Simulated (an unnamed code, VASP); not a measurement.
# In2Pt (Damiaoite) in two plane-wave programs

Aim: how closely do two programs agree when they are given the same cell, functional and k mesh? The cell is taken from a series of runs on this material, whose earlier steps may have relaxed, scaled, displaced or heated it; both programs get it as it stands.

Main program and level: unnamed code; plane waves, with VASP 6.6.1 beside it; PBEsol.

## Step 1: The structure

The structure is cubic, space group Fm-3m (No. 225). The conventional cell has a = 6.371 Å, b = 6.371 Å, c = 6.371 Å, α = 90.00°, β = 90.00°, γ = 90.00°. Nearest to In lie 4 Pt at 2.76 Å. Pt has 8 In at 2.76 Å nearest. Farther neighbours are not listed.

## Step 2: VASP: zone-centre phonons, PBEsol

Second derivatives magnify differences that forces hide, and they need a tight electronic threshold.

Lines of VASP's logs that name or quote its potential files are left out.

File INCAR:

```
SYSTEM = In2Pt
PREC = Accurate
ENCUT = 500
EDIFF = 1E-08
NELM = 120
ISMEAR = 1
SIGMA = 0.2
LREAL = .FALSE.
ALGO = Normal
GGA = PS
NBANDS = 24
LASPH = .TRUE.
LORBIT = 11
LWAVE = .FALSE.
LCHARG = .FALSE.
ISIF = 2
IBRION = 8
GGA_COMPAT = .FALSE.
KPAR = 2
```

File POSCAR:

```
In2Pt
1.0
    0.0000000000      3.1857397989      3.1857397989
    3.1857397989      0.0000000000      3.1857397989
    3.1857397989      3.1857397989      0.0000000000
In Pt
2 1
Direct
    0.2500000000      0.2500000000      0.2500000000
    0.7500000000      0.7500000000      0.7500000000
    0.0000000000      0.0000000000      0.0000000000
```

File KPOINTS:

```
Automatic mesh
0
Gamma
12 12 12
0 0 0
```

PAW data sets: In_d and Pt (PBE family, release 64).

Started as:

```
$ mpirun -np 2 vasp_std
```

Numbers of over 12 decimals in the logs are rounded to 6 here.

The log of the run:

```text
[banner, memory and clock lines left out]
running    2 mpi-ranks, on    1 nodes
 distrk:  each k-point on    1 cores,    2 groups
 distr:  one band on    1 cores,    1 groups

 POSCAR found type information on POSCAR InPt
 POSCAR found :  2 types and       3 ions
|                                                                             |
|               ----> ADVICE to this user running VASP <----                  |
|                                                                             |
|     You enforced a specific xc type in the INCAR file but a different       |
|     [... a line on the potential file left out ...]
|     I HOPE YOU KNOW WHAT YOU ARE DOING!                                     |
|                                                                             |

 LDA part: xc-table for (Slater+PW92), standard interpolation
 POSCAR, INCAR and KPOINTS ok, starting setup
 FFT: planning ... GRIDC
 FFT: planning ... GRID_SOFT
 FFT: planning ... GRID
 WAVECAR not read
 entering main loop
       N       E                     dE             d eps       ncg     rms          rms(c)
DAV:   1     0.315980093826E+03    0.31598E+03   -0.17308E+04  3488   0.198E+03
DAV:   2     0.129517924047E+02   -0.30303E+03   -0.29202E+03  3552   0.449E+02
DAV:   3    -0.140474518242E+02   -0.26999E+02   -0.26479E+02  4368   0.147E+02
DAV:   4    -0.147645459227E+02   -0.71709E+00   -0.71652E+00  4040   0.252E+01
DAV:   5    -0.148025449670E+02   -0.37999E-01   -0.37998E-01  5360   0.500E+00    0.836E+00
DAV:   6    -0.144731510064E+02    0.32939E+00   -0.81217E-01  4072   0.967E+00    0.355E+00
DAV:   7    -0.143961836495E+02    0.76967E-01   -0.11344E-01  4936   0.524E+00    0.180E+00
DAV:   8    -0.143784929199E+02    0.17691E-01   -0.40756E-02  4504   0.163E+00    0.412E-01
DAV:   9    -0.143775767674E+02    0.91615E-03   -0.46091E-03  4680   0.100E+00    0.117E-01
DAV:  10    -0.143776241128E+02   -0.47345E-04   -0.24058E-04  5184   0.192E-01    0.437E-02
DAV:  11    -0.143776366994E+02   -0.12587E-04   -0.24111E-05  3864   0.414E-02    0.537E-03
DAV:  12    -0.143776386115E+02   -0.19121E-05   -0.21355E-06  4712   0.108E-02    0.404E-03
DAV:  13    -0.143776385307E+02    0.80768E-07   -0.37798E-07  3856   0.358E-03    0.654E-04
DAV:  14    -0.143776384717E+02    0.58969E-07   -0.33311E-08  4176   0.123E-03    0.690E-04
DAV:  15    -0.143776384800E+02   -0.83128E-08   -0.22697E-09  2344   0.491E-04
   1 F= -.14377638E+02 E0= -.14377526E+02  d E =-.337059E-03
 Linear response reoptimize wavefunctions to high precision
DAV:   1    -0.143776384852E+02   -0.51750E-08   -0.55127E-10  2280   0.311E-04
DAV:   2    -0.143776384852E+02   -0.18645E-10   -0.14803E-10  1976   0.122E-04
 Linear response DOF=           2
 Linear response progress:
  Degree of freedom:   1/  2
       N       E                     dE             d eps       ncg     rms          rms(c)
RMM:   1    -0.233574342833E+00   -0.23357E+00   -0.39254E-02 18130   0.472E+00
RMM:   2    -0.236652827880E+00   -0.30785E-02   -0.19733E-02 22129   0.104E+00    0.946E-02
RMM:   3    -0.236729553856E+00   -0.76726E-04   -0.22977E-03 23613   0.353E-01    0.445E-02
RMM:   4    -0.236643255313E+00    0.86299E-04   -0.23989E-04 24729   0.125E-01    0.314E-02
RMM:   5    -0.236642482711E+00    0.77260E-06   -0.37584E-05 25254   0.472E-02    0.873E-03
RMM:   6    -0.236642144907E+00    0.33780E-06   -0.10093E-05 25302   0.211E-02    0.179E-03
RMM:   7    -0.236643525228E+00   -0.13803E-05   -0.18126E-06 25212   0.798E-03    0.859E-04
RMM:   8    -0.236642462122E+00    0.10631E-05   -0.45513E-07 26138   0.361E-03    0.562E-04
RMM:   9    -0.236641757607E+00    0.70451E-06    0.51599E-08 26276   0.170E-03    0.148E-04
RMM:  10    -0.236641815026E+00   -0.57418E-07    0.10244E-07 26336   0.850E-04    0.127E-04
RMM:  11    -0.236641699961E+00    0.11506E-06    0.81740E-08 27066   0.446E-04    0.257E-05
RMM:  12    -0.236641711612E+00   -0.11651E-07    0.96956E-08 26701   0.234E-04    0.452E-05
RMM:  13    -0.236641642355E+00    0.69257E-07    0.46434E-08 26128   0.127E-04    0.415E-05
RMM:  14    -0.236641695824E+00   -0.53469E-07    0.27214E-08 24914   0.739E-05    0.448E-05
RMM:  15    -0.236641711976E+00   -0.16152E-07    0.11848E-08 26173   0.428E-05    0.667E-05
RMM:  16    -0.236641675385E+00    0.36590E-07    0.94451E-09 24138   0.270E-05    0.291E-05
RMM:  17    -0.236641661857E+00    0.13529E-07    0.47828E-09 24167   0.176E-05    0.170E-05
RMM:  18    -0.236641658290E+00    0.35662E-08    0.32271E-09 18968   0.121E-05    0.143E-05
 first order change of Fermi-energy   0.11990E-05
 force on displaced ion       1 direction 1 :  -5.928  -0.000  -0.000
 Linear response progress:
  Degree of freedom:   2/  2
       N       E                     dE             d eps       ncg     rms          rms(c)
RMM:   1    -0.258995989172E+00   -0.25900E+00   -0.23943E-01 15143   0.244E+00
RMM:   2    -0.258950677822E+00    0.45311E-04   -0.15205E-02 12710   0.657E-01    0.121E-01
RMM:   3    -0.259099248656E+00   -0.14857E-03   -0.10706E-03 13740   0.195E-01    0.722E-02
RMM:   4    -0.259537588363E+00   -0.43834E-03   -0.46089E-04 13824   0.115E-01    0.158E-02
RMM:   5    -0.259501878663E+00    0.35710E-04   -0.33598E-05 13927   0.445E-02    0.123E-02
RMM:   6    -0.259430153099E+00    0.71726E-04   -0.80962E-06 13496   0.166E-02    0.387E-03
RMM:   7    -0.259393594349E+00    0.36559E-04   -0.15185E-06 14891   0.770E-03    0.206E-03
RMM:   8    -0.259393125578E+00    0.46877E-06   -0.30116E-07 13856   0.292E-03    0.136E-03
RMM:   9    -0.259390280608E+00    0.28450E-05   -0.44362E-08 15254   0.117E-03    0.531E-04
RMM:  10    -0.259389943210E+00    0.33740E-06   -0.46019E-08 14819   0.428E-04    0.985E-05
RMM:  11    -0.259390583755E+00   -0.64054E-06   -0.24851E-09 14885   0.209E-04    0.579E-05
RMM:  12    -0.259390213212E+00    0.37054E-06   -0.74007E-09 14694   0.821E-05    0.266E-05
RMM:  13    -0.259390333383E+00   -0.12017E-06   -0.16894E-09 14850   0.470E-05    0.906E-06
RMM:  14    -0.259390298989E+00    0.34394E-07   -0.13191E-09 14980   0.201E-05    0.252E-06
RMM:  15    -0.259390289823E+00    0.91666E-08   -0.94263E-10 13701   0.104E-05    0.759E-07
 first order change of Fermi-energy   0.42018E-03
 force on displaced ion       3 direction 1 :  -7.593   0.000   0.000
 Linear response finished
```

From OUTCAR (step 2):

```text
ion  position               nearest neighbor table
   1  0.250  0.250  0.250-   3 2.76   3 2.76   3 2.76   3 2.76   2 3.19   2 3.19   2 3.19   2 3.19
                             2 3.19   2 3.19
   2  0.750  0.750  0.750-   3 2.76   3 2.76   3 2.76   3 2.76   1 3.19   1 3.19   1 3.19   1 3.19
                             1 3.19   1 3.19
   3  0.000  0.000  0.000-   2 2.76   2 2.76   2 2.76   1 2.76   1 2.76   1 2.76   2 2.76   1 2.76

  LATTYP: Found a face centered cubic cell.
 ALAT       =     6.3714795978

 Subroutine GETGRP returns: Found 48 space group operations
 (whereof 48 operations were pure point group operations)

The static configuration has the point symmetry O_h .

 Found     72 irreducible k-points:

   k-points           NKPTS =     72   k-points in BZ     NKDIM =     72   number of bands    NBANDS=     24

   dimension x,y,z NGX =    36 NGY =   36 NGZ =   36
   dimension x,y,z NGXF=    72 NGYF=   72 NGZF=   72

   ENCUT  =  500.0 eV  36.75 Ry    6.06 a.u.   8.21  8.21  8.21*2*pi/ulx,y,z

   NELECT =      36.0000    total number of electrons

 k-points in reciprocal lattice and weights: Automatic mesh
   0.00000000  0.00000000  0.00000000       0.001
   0.08333333  0.00000000  0.00000000       0.005
   0.16666667  0.00000000  0.00000000       0.005
   0.25000000  0.00000000  0.00000000       0.005
   0.33333333  0.00000000  0.00000000       0.005
   0.41666667  0.00000000  0.00000000       0.005
   0.50000000  0.00000000  0.00000000       0.002
   0.08333333  0.08333333  0.00000000       0.003
   0.16666667  0.08333333  0.00000000       0.014
[...]
-0.33333333  0.50000000  0.16666667       0.007
  -0.25000000  0.50000000  0.25000000       0.003

 average (electrostatic) potential at core
       1 -92.5007       2 -92.5007       3 -65.3846

  Total        0.0084638      0.0084638      0.0084638     -0.0000000      0.0000000      0.0000000
  in kB        0.2097076      0.2097076      0.2097076     -0.0000000      0.0000000      0.0000000
  external PRESSURE =       0.2097076 kB  Pullay stress =       0.0000000 kB

  energy-cutoff  :      500.00
  volume of cell :       64.66
      direct lattice vectors                 reciprocal lattice vectors
     0.000000000  3.185739799  3.185739799    -0.156949416  0.156949416  0.156949416
     3.185739799  0.000000000  3.185739799     0.156949416 -0.156949416  0.156949416
     3.185739799  3.185739799  0.000000000     0.156949416  0.156949416 -0.156949416

 POSITION                                       TOTAL-FORCE (eV/Angst)
 -----------------------------------------------------------------------------------
      1.59287      1.59287      1.59287         0.000000     -0.000000      0.000000
      4.77861      4.77861      4.77861        -0.000000      0.000000     -0.000000
      0.00000      0.00000      0.00000        -0.000000      0.000000      0.000000
 -----------------------------------------------------------------------------------
    total drift:                                0.000000      0.000000      0.000000

 Eigenvectors and eigenvalues of the dynamical matrix
 ----------------------------------------------------

   1 f  =    4.198140 THz    26.377690 2PiTHz  140.034871 cm-1    17.362103 meV
             X         Y         Z           dx          dy          dz
      1.592870  1.592870  1.592870    -0.442950    0.184156   -0.001245
      4.778610  4.778610  4.778610    -0.442950    0.184156   -0.001245
      0.000000  0.000000  0.000000     0.678388   -0.282040    0.001907

   2 f  =    4.198140 THz    26.377690 2PiTHz  140.034871 cm-1    17.362103 meV
             X         Y         Z           dx          dy          dz
      1.592870  1.592870  1.592870     0.011257    0.023838   -0.478983
      4.778610  4.778610  4.778610     0.011257    0.023838   -0.478983
      0.000000  0.000000  0.000000    -0.017240   -0.036508    0.733574

   3 f  =    4.198140 THz    26.377690 2PiTHz  140.034871 cm-1    17.362103 meV
             X         Y         Z           dx          dy          dz
      1.592870  1.592870  1.592870    -0.183816   -0.442310   -0.026333
      4.778610  4.778610  4.778610    -0.183816   -0.442310   -0.026333
      0.000000  0.000000  0.000000     0.281519    0.677408    0.040329

   4 f  =    4.138027 THz    25.999992 2PiTHz  138.029734 cm-1    17.113498 meV
             X         Y         Z           dx          dy          dz
      1.592870  1.592870  1.592870    -0.000000   -0.404853    0.579736
      4.778610  4.778610  4.778610    -0.000000    0.404853   -0.579736
      0.000000  0.000000  0.000000     0.000000   -0.000000    0.000000

   5 f  =    4.138027 THz    25.999992 2PiTHz  138.029734 cm-1    17.113498 meV
             X         Y         Z           dx          dy          dz
      1.592870  1.592870  1.592870     0.676397    0.168994    0.118016
      4.778610  4.778610  4.778610    -0.676397   -0.168994   -0.118016
      0.000000  0.000000  0.000000    -0.000000    0.000000    0.000000

   6 f  =    4.138027 THz    25.999992 2PiTHz  138.029734 cm-1    17.113498 meV
             X         Y         Z           dx          dy          dz
      1.592870  1.592870  1.592870     0.206123   -0.554558   -0.387271
      4.778610  4.778610  4.778610    -0.206123    0.554558    0.387271
      0.000000  0.000000  0.000000    -0.000000    0.000000    0.000000

   7 f/i=    0.003896 THz     0.024479 2PiTHz    0.129956 cm-1     0.016113 meV
             X         Y         Z           dx          dy          dz
      1.592870  1.592870  1.592870     0.175238    0.479461    0.096381
      4.778610  4.778610  4.778610     0.175238    0.479461    0.096381
      0.000000  0.000000  0.000000     0.228841    0.626123    0.125863

   8 f/i=    0.003896 THz     0.024479 2PiTHz    0.129956 cm-1     0.016113 meV
             X         Y         Z           dx          dy          dz
      1.592870  1.592870  1.592870    -0.054668   -0.082535    0.509980
      4.778610  4.778610  4.778610    -0.054668   -0.082535    0.509980
      0.000000  0.000000  0.000000    -0.071391   -0.107782    0.665977

   9 f/i=    0.003896 THz     0.024479 2PiTHz    0.129956 cm-1     0.016113 meV
             X         Y         Z           dx          dy          dz
      1.592870  1.592870  1.592870    -0.485987    0.182169   -0.022614
      4.778610  4.778610  4.778610    -0.485987    0.182169   -0.022614
      0.000000  0.000000  0.000000    -0.634645    0.237892   -0.029531

 ELASTIC MODULI CONTR FROM IONIC RELAXATION (kBar)
 Direction    XX          YY          ZZ          XY          YZ          ZX
 --------------------------------------------------------------------------------
 XX          -0.0000      0.0000     -0.0000      0.0000      0.0000     -0.0000
 YY           0.0000     -0.0000      0.0000     -0.0000     -0.0000      0.0000
 ZZ          -0.0000      0.0000     -0.0000      0.0000      0.0000     -0.0000
 XY           0.0000     -0.0000      0.0000   -299.1429     -0.0000      0.0000
 YZ           0.0000     -0.0000      0.0000     -0.0000   -299.1429      0.0000
 ZX          -0.0000      0.0000     -0.0000      0.0000      0.0000   -299.1429
 --------------------------------------------------------------------------------
```

[end of part 1 of 2]

[Lines on the potential files, build, host, timing and source positions are cut from VASP's logs without a mark.]

[Logs are printed without paths, hosts, clocks, repeated set-up lines and the standing remarks that a program may print on its own settings, such as how far it seeks lower states.]

[Hosts, paths, dates, database ids (printed as entryN), source tags and the programs' standing remarks are cut or masked in the printed files.]

[VASP runs that did not converge can be left out without a line of their own.]
